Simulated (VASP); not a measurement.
# Lattice of TiAu across functionals and dispersion corrections

Which functional gives the lattice of TiAu as experiment finds it, and is a dearer one worth its cost? The levels: LDA, PBEsol, r2SCAN, r2SCAN + rVV10, r2SCAN + D4 and optB88-vdW. The start is a computed cell from the Materials Project.

Method: LDA; plane waves and PAW (Ti_sv, Au), in the first sound run; inputs show where later runs differ, in VASP 6.6.1.

**Measured values to reproduce.**

For TiAu, orthorhombic Pmma (arc-melted polycrystal, 5 K), “Novel Itinerant Antiferromagnet TiAu” (2014, arxiv:1409.0811) gives, by neutron powder diffraction, Rietveld: lattice constant a (a, antiferromagnetic state) 4.6221 Å; lattice constant b (b, antiferromagnetic state) 2.9145 Å; lattice constant c (c, antiferromagnetic state) 4.897 Å.

### 1. The starting structure

Before any relaxation, the start is as follows. It takes space group Pmma (No. 51, orthorhombic). The conventional cell has a = 4.615 Å, b = 2.955 Å, c = 4.948 Å, α = 90.00°, β = 90.00°, γ = 90.00°. Ti has 8 Au at 2.83 to 2.90 Å and 4 Ti at 2.91 to 2.96 Å nearest. Nearest to Au lie 8 Ti at 2.83 to 2.90 Å and 4 Au at 2.89 to 2.96 Å. Farther neighbours are not listed.

### 2. Relaxation with LDA

Properties are meant for the cell that this level of theory prefers, so cell and atoms are relaxed first (ISIF = 3) until forces and stress are small; EDIFFG sets the threshold. LDA, the lowest rung, knows the local density alone.

INCAR reads:

```
SYSTEM = TiAu
PREC = Accurate
ENCUT = 520
EDIFF = 1E-06
NELM = 100
ISMEAR = -1
SIGMA = 0.05
LREAL = .FALSE.
ALGO = Normal
GGA = CA
NBANDS = 29
LASPH = .TRUE.
LORBIT = 11
LWAVE = .FALSE.
LCHARG = .FALSE.
KPAR = 4
IBRION = 2
NSW = 60
ISIF = 3
EDIFFG = -0.01
```

POSCAR reads:

```
TiAu
1.0
    4.6150713700      0.0000000000      0.0000000000
    0.0000000000      2.9551944000      0.0000000000
    0.0000000000      0.0000000000      4.9475130000
Ti Au
2 2
Direct
    0.2500000000      0.0000000000      0.8201905100
    0.7500000000      0.0000000000      0.1798094900
    0.2500000000      0.5000000000      0.3241104800
    0.7500000000      0.5000000000      0.6758895200
```

KPOINTS reads:

```
Automatic mesh
0
Gamma
5 8 5
0 0 0
```

PAW data sets: Ti_sv and Au (PBE family, release 64).

Run with:

```sh
mpirun -np 4 vasp_std
```

Output:

```text
[banner, memory and clock lines left out]
running    4 mpi-ranks, on    1 nodes
 distrk:  each k-point on    1 cores,    4 groups
 distr:  one band on    1 cores,    1 groups

 POSCAR found type information on POSCAR TiAu
 POSCAR found :  2 types and       4 ions
|                                                                             |
|               ----> ADVICE to this user running VASP <----                  |
|                                                                             |
|     You enforced a specific xc type in the INCAR file but a different       |
|     [... a line on the potential file left out ...]
|     I HOPE YOU KNOW WHAT YOU ARE DOING!                                     |
|                                                                             |

 LDA part: xc-table for (Slater(with rela. corr.)+CA(PZ))
 , standard interpolation
 POSCAR, INCAR and KPOINTS ok, starting setup
 FFT: planning ... GRIDC
 FFT: planning ... GRID_SOFT
 FFT: planning ... GRID
 WAVECAR not read
 entering main loop
       N       E                     dE             d eps       ncg     rms          rms(c)
DAV:   1     0.516150568888E+03    0.51615E+03   -0.23266E+04  2610   0.184E+03
DAV:   2     0.237296357015E+02   -0.49242E+03   -0.47528E+03  2670   0.512E+02
DAV:   3    -0.283593431288E+02   -0.52089E+02   -0.50170E+02  4388   0.142E+02
DAV:   4    -0.319643108806E+02   -0.36050E+01   -0.35594E+01  3558   0.339E+01
DAV:   5    -0.321535941400E+02   -0.18928E+00   -0.18910E+00  3679   0.628E+00    0.173E+01
DAV:   6    -0.279512627540E+02    0.42023E+01   -0.14705E+01  3092   0.301E+01    0.525E+00
DAV:   7    -0.277942312552E+02    0.15703E+00   -0.12423E+00  3772   0.661E+00    0.324E+00
DAV:   8    -0.277743008745E+02    0.19930E-01   -0.12029E-01  3268   0.254E+00    0.783E-01
DAV:   9    -0.277696008453E+02    0.47000E-02   -0.58215E-02  3471   0.210E+00    0.332E-01
DAV:  10    -0.277675880109E+02    0.20128E-02   -0.10930E-02  3488   0.928E-01    0.588E-02
DAV:  11    -0.277676597233E+02   -0.71712E-04   -0.47764E-04  3635   0.146E-01    0.428E-02
DAV:  12    -0.277676648753E+02   -0.51520E-05   -0.76714E-05  3457   0.518E-02    0.201E-02
DAV:  13    -0.277676638829E+02    0.99246E-06   -0.33588E-06  3007   0.148E-02
   1 F= -.27767664E+02 E0= -.27740232E+02  d E =-.277677E+02
 curvature:   0.00 expect dE= 0.000E+00 dE for cont linesearch  0.000E+00
 trial: gam= 0.00000 g(F)=  0.989E-02 g(S)=  0.652E+00 ort = 0.000E+00 (trialstep = 0.100E+01)
 search vector abs. value=  0.662E+00
 bond charge predicted
       N       E                     dE             d eps       ncg     rms          rms(c)
DAV:   1    -0.409083725020E+02   -0.13141E+02   -0.30832E+02  2987   0.162E+02    0.296E+01
DAV:   2    -0.287826096155E+02    0.12126E+02   -0.51794E+01  2896   0.581E+01    0.101E+01
DAV:   3    -0.278110833345E+02    0.97153E+00   -0.13256E+01  4026   0.276E+01    0.612E+00
DAV:   4    -0.274819054860E+02    0.32918E+00   -0.27791E+00  3359   0.126E+01    0.261E+00
DAV:   5    -0.275543189792E+02   -0.72413E-01   -0.29238E-01  4143   0.247E+00    0.116E+00
DAV:   6    -0.276111549491E+02   -0.56836E-01   -0.10657E-01  4174   0.115E+00    0.767E-01
DAV:   7    -0.276323710369E+02   -0.21216E-01   -0.32773E-02  3793   0.997E-01    0.176E-01
DAV:   8    -0.276345620087E+02   -0.21910E-02   -0.68564E-03  4165   0.325E-01    0.111E-01
DAV:   9    -0.276347791510E+02   -0.21714E-03   -0.84337E-04  3182   0.205E-01    0.271E-02
DAV:  10    -0.276347805204E+02   -0.13694E-05   -0.83199E-05  3982   0.556E-02    0.123E-02
DAV:  11    -0.276347807175E+02   -0.19711E-06   -0.48662E-06  2898   0.166E-02
   2 F= -.27634781E+02 E0= -.27614841E+02  d E =0.132883E+00
[... from here on, the cycles between the ionic steps are left out ...]
   3 F= -.27923979E+02 E0= -.27900561E+02  d E =-.156315E+00
   4 F= -.27924060E+02 E0= -.27900717E+02  d E =-.156397E+00
   5 F= -.27951500E+02 E0= -.27930030E+02  d E =-.274393E-01
   6 F= -.27955407E+02 E0= -.27934528E+02  d E =-.313463E-01
   7 F= -.27955450E+02 E0= -.27934641E+02  d E =-.313892E-01
   8 F= -.27954382E+02 E0= -.27933360E+02  d E =0.106718E-02
   9 F= -.27956453E+02 E0= -.27935559E+02  d E =-.100376E-02
  10 F= -.27956453E+02 E0= -.27935560E+02  d E =-.100307E-02
  11 F= -.27956518E+02 E0= -.27935647E+02  d E =-.649068E-04
 trial-energy change:   -0.000065  1 .order   -0.000065   -0.000094   -0.000037
 step:   1.4204(harm=  1.4204)  dis= 0.00127  next Energy=   -27.956530 (dE=-0.770E-04)
 bond charge predicted
       N       E                     dE             d eps       ncg     rms          rms(c)
DAV:   1    -0.279565649616E+02   -0.47262E-04   -0.64216E-03  3274   0.969E-01    0.558E-02
DAV:   2    -0.279565512694E+02    0.13692E-04   -0.62822E-04  2610   0.193E-01    0.299E-02
DAV:   3    -0.279565265079E+02    0.24761E-04   -0.56638E-05  3452   0.638E-02    0.493E-03
DAV:   4    -0.279565265946E+02   -0.86701E-07   -0.58427E-06  2936   0.196E-02
  12 F= -.27956527E+02 E0= -.27935669E+02  d E =-.739621E-04
 curvature:  -0.71 expect dE=-0.104E-04 dE for cont linesearch -0.595E-08
 trial: gam= 0.14606 g(F)=  0.102E-04 g(S)=  0.439E-05 ort =-0.953E-06 (trialstep = 0.977E+00)
 search vector abs. value=  0.166E-04
 reached required accuracy - stopping structural energy minimisation
```

Run time: 61 s. Hardware: 4 MPI ranks of Intel Xeon 6975P-C (Granite Rapids), shared host; peak memory 0.88 GiB; 4 min of CPU time.

Lines that name or quote the potential files are left out of all logs, and their timing lines are given in words.

Parts of OUTCAR (step 2):

```text
ion  position               nearest neighbor table
   1  0.250  0.000  0.820-   4 2.83   4 2.83   4 2.83   4 2.83   3 2.86   3 2.86   3 2.90   3 2.90
                             2 2.91   2 2.91
   2  0.750  0.000  0.180-   3 2.83   3 2.83   3 2.83   3 2.83   4 2.86   4 2.86   4 2.90   4 2.90
                             1 2.91   1 2.91
   3  0.250  0.500  0.324-   2 2.83   2 2.83   2 2.83   2 2.83   1 2.86   1 2.86   4 2.89   4 2.89
                             1 2.90   1 2.90
   4  0.750  0.500  0.676-   1 2.83   1 2.83   1 2.83   1 2.83   2 2.86   2 2.86   3 2.89   3 2.89
                             2 2.90   2 2.90

  LATTYP: Found a simple orthorhombic cell.
 ALAT       =     2.9551944000
 B/A-ratio  =     1.5616811435
 C/A-ratio  =     1.6741751406

 Subroutine GETGRP returns: Found  8 space group operations
 (whereof  4 operations were pure point group operations)

The static configuration has the point symmetry C_2h.
 The point group associated with its full space group is D_2h.

 Found     45 irreducible k-points:

   k-points           NKPTS =     45   k-points in BZ     NKDIM =     45   number of bands    NBANDS=     29

   dimension x,y,z NGX =    36 NGY =   24 NGZ =   40
   dimension x,y,z NGXF=    72 NGYF=   48 NGZF=   80

   ENCUT  =  520.0 eV  38.22 Ry    6.18 a.u.   8.58  5.49  9.20*2*pi/ulx,y,z

   NELECT =      46.0000    total number of electrons

 k-points in reciprocal lattice and weights: Automatic mesh
   0.00000000  0.00000000  0.00000000       0.005
   0.20000000  0.00000000  0.00000000       0.010
   0.40000000  0.00000000  0.00000000       0.010
   0.00000000  0.12500000  0.00000000       0.010
   0.20000000  0.12500000  0.00000000       0.020
   0.40000000  0.12500000  0.00000000       0.020
   0.00000000  0.25000000  0.00000000       0.010
   0.20000000  0.25000000  0.00000000       0.020
   0.40000000  0.25000000  0.00000000       0.020
[...]
0.20000000  0.50000000  0.40000000       0.020
   0.40000000  0.50000000  0.40000000       0.020

 average (electrostatic) potential at core
       1 -70.2713       2 -70.2713       3 -64.2879       4 -64.2879

 E-fermi :  10.1106

 k-point     1 :       0.0000    0.0000    0.0000
  band No.  band energies     occupation
    ...
     20       6.8426      2.00000
     21       8.6118      2.00000
     22       9.5206      1.99999
     23       9.6865      1.99959
     24       9.9005      1.97051
     25      10.1753      0.43045
     26      11.7813      0.00000
     27      12.3915      0.00000
     28      12.4426      0.00000
     29      12.6992      0.00000

 k-point     2 :       0.2000    0.0000    0.0000
  band No.  band energies     occupation
    ...
     20       6.6416      2.00000
     21       8.7638      2.00000
     22       9.2492      2.00000
     23       9.6161      1.99990
     24       9.9832      1.85505
     25      10.3375      0.02118
     26      11.6678      0.00000
     27      12.2405      0.00000
     28      12.4821      0.00000
     29      12.5776      0.00000

 k-point     3 :       0.4000    0.0000    0.0000
  band No.  band energies     occupation
    ...
     19       6.1666      2.00000
     20       6.3252      2.00000
     21       8.9989      2.00000
     22       9.4630      2.00000
     23       9.8917      1.97522
     24      10.2377      0.14605
     25      10.5375      0.00039
     26      10.6841      0.00002
     27      12.0808      0.00000
     28      12.1808      0.00000
    ...

  Total        0.0029337      0.0089566      0.0165919      0.0000000      0.0000000      0.0000000
  in kB        0.0744497      0.2273001      0.4210666      0.0000000      0.0000000      0.0000000
  external PRESSURE =       0.2409388 kB  Pullay stress =       0.0000000 kB

  energy-cutoff  :      520.00
  volume of cell :       63.13
      direct lattice vectors                 reciprocal lattice vectors
     4.594731466  0.000000000 -0.000000000     0.217640575  0.000000000 -0.000000000
     0.000000000  2.799254626  0.000000000     0.000000000  0.357237956  0.000000000
     0.000000000  0.000000000  4.908550517     0.000000000  0.000000000  0.203726130

 POSITION                                       TOTAL-FORCE (eV/Angst)
 -----------------------------------------------------------------------------------
      1.14868      0.00000      4.01116        -0.000000     -0.000000     -0.007990
      3.44605      0.00000      0.89739         0.000000     -0.000000      0.007990
      1.14868      1.39963      1.57808        -0.000000      0.000000     -0.006464
      3.44605      1.39963      3.33047         0.000000     -0.000000      0.006464
 -----------------------------------------------------------------------------------
    total drift:                                0.000000     -0.000000     -0.000000

  FREE ENERGIE OF THE ION-ELECTRON SYSTEM (eV)
  ---------------------------------------------------
  free  energy   TOTEN  =       -27.9565265946 eV

  energy  without entropy=      -27.9148105960  energy(sigma->0) =      -27.93566860

 reached required accuracy - stopping structural energy minimisation

 total charge
# of ion       s       p       d       tot
------------------------------------------
    1        2.200   6.130   1.946  10.277
    2        2.200   6.130   1.946  10.277
    3        0.723   0.566   8.572   9.861
    4        0.723   0.566   8.572   9.861
--------------------------------------------------
tot          5.846  13.392  21.037  40.275

[... 3 further parts left out ...]
```

The k-mesh is coarse for a metal. The PAW data sets were made with PBE, though LDA sets exist; this is a small mismatch. The run keeps the 8 symmetry operations of its start, so it cannot find a distortion of lower symmetry.

Relaxation path:

```csv
step,energy less that of the first step (eV),largest force (eV/Å),pressure (GPa),volume (Å³)
1,0.0000,0.2871,-9.90,67.48
2,0.1329,0.2354,19.86,57.79
3,-0.1563,0.1522,0.31,63.08
4,-0.1564,0.1525,0.55,63.00
5,-0.1838,0.0413,0.71,62.89
6,-0.1877,0.0104,0.91,62.83
7,-0.1878,0.0129,0.93,62.82
8,-0.1867,0.0335,-1.35,63.63
9,-0.1888,0.0185,-0.04,63.15
10,-0.1888,0.0184,-0.01,63.14
11,-0.1889,0.0121,0.01,63.14
12,-0.1889,0.0080,0.02,63.13
```

```csv
"conventional cell, symmetrised",before,after,change
a (Å),4.615,4.595,-0.4 %
b (Å),2.955,2.799,-5.3 %
c (Å),4.948,4.909,-0.8 %
volume (Å³/atom),16.87,15.78,-6.4 %
```

The atoms that moved most (Å, as changes of fractional coordinates times the final cell):

```csv
atom,dx,dy,dz,length
Ti1,0.000,0.000,-0.015,0.015
Ti2,0.000,0.000,0.015,0.015
Au3,0.000,0.000,-0.013,0.013
Au4,0.000,0.000,0.013,0.013
```

The relaxed structure:

```
Ti Au
1.0
     4.59473    0.00000    0.00000
     0.00000    2.79925    0.00000
     0.00000    0.00000    4.90855
Ti Au
2 2
Direct
  0.25000 0.00000 0.81718
  0.75000 0.00000 0.18282
  0.25000 0.50000 0.32150
  0.75000 0.50000 0.67850
```

This step gave:

```
electrons                       : 46
bands                           : 29
irreducible k-points            : 45
symmetry operations             : 8
free energy (TOTEN)             : -27.96 eV
energy at zero smearing         : -27.94 eV
Fermi energy                    : 10.11 eV
pressure                        : 0.02409 GPa
metallic                        : yes
SCF cycles over all ionic steps : 92
```

It ends with a largest force of 0.008 eV/Å and a pressure of 0.02 GPa. The conventional cell has a = 4.595, b = 2.799 and c = 4.909 Å.

(Continued in part 2 of 3.)

[Lines on the potential files, build, host, timing and source positions are cut from VASP's logs without a mark.]

[Logs are printed without paths, hosts, clocks, repeated set-up lines and the standing remarks that a program may print on its own settings, such as how far it seeks lower states.]

[Hosts, paths, dates, database ids (printed as entryN), source tags and the programs' standing remarks are cut or masked in the printed files.]

[A measured line is paired with the nearest computed mode of its activity, which favours agreement.]

[In band tables of VASP the shares of atoms and orbitals are scaled to a sum of 1 inside the atoms' spheres.]
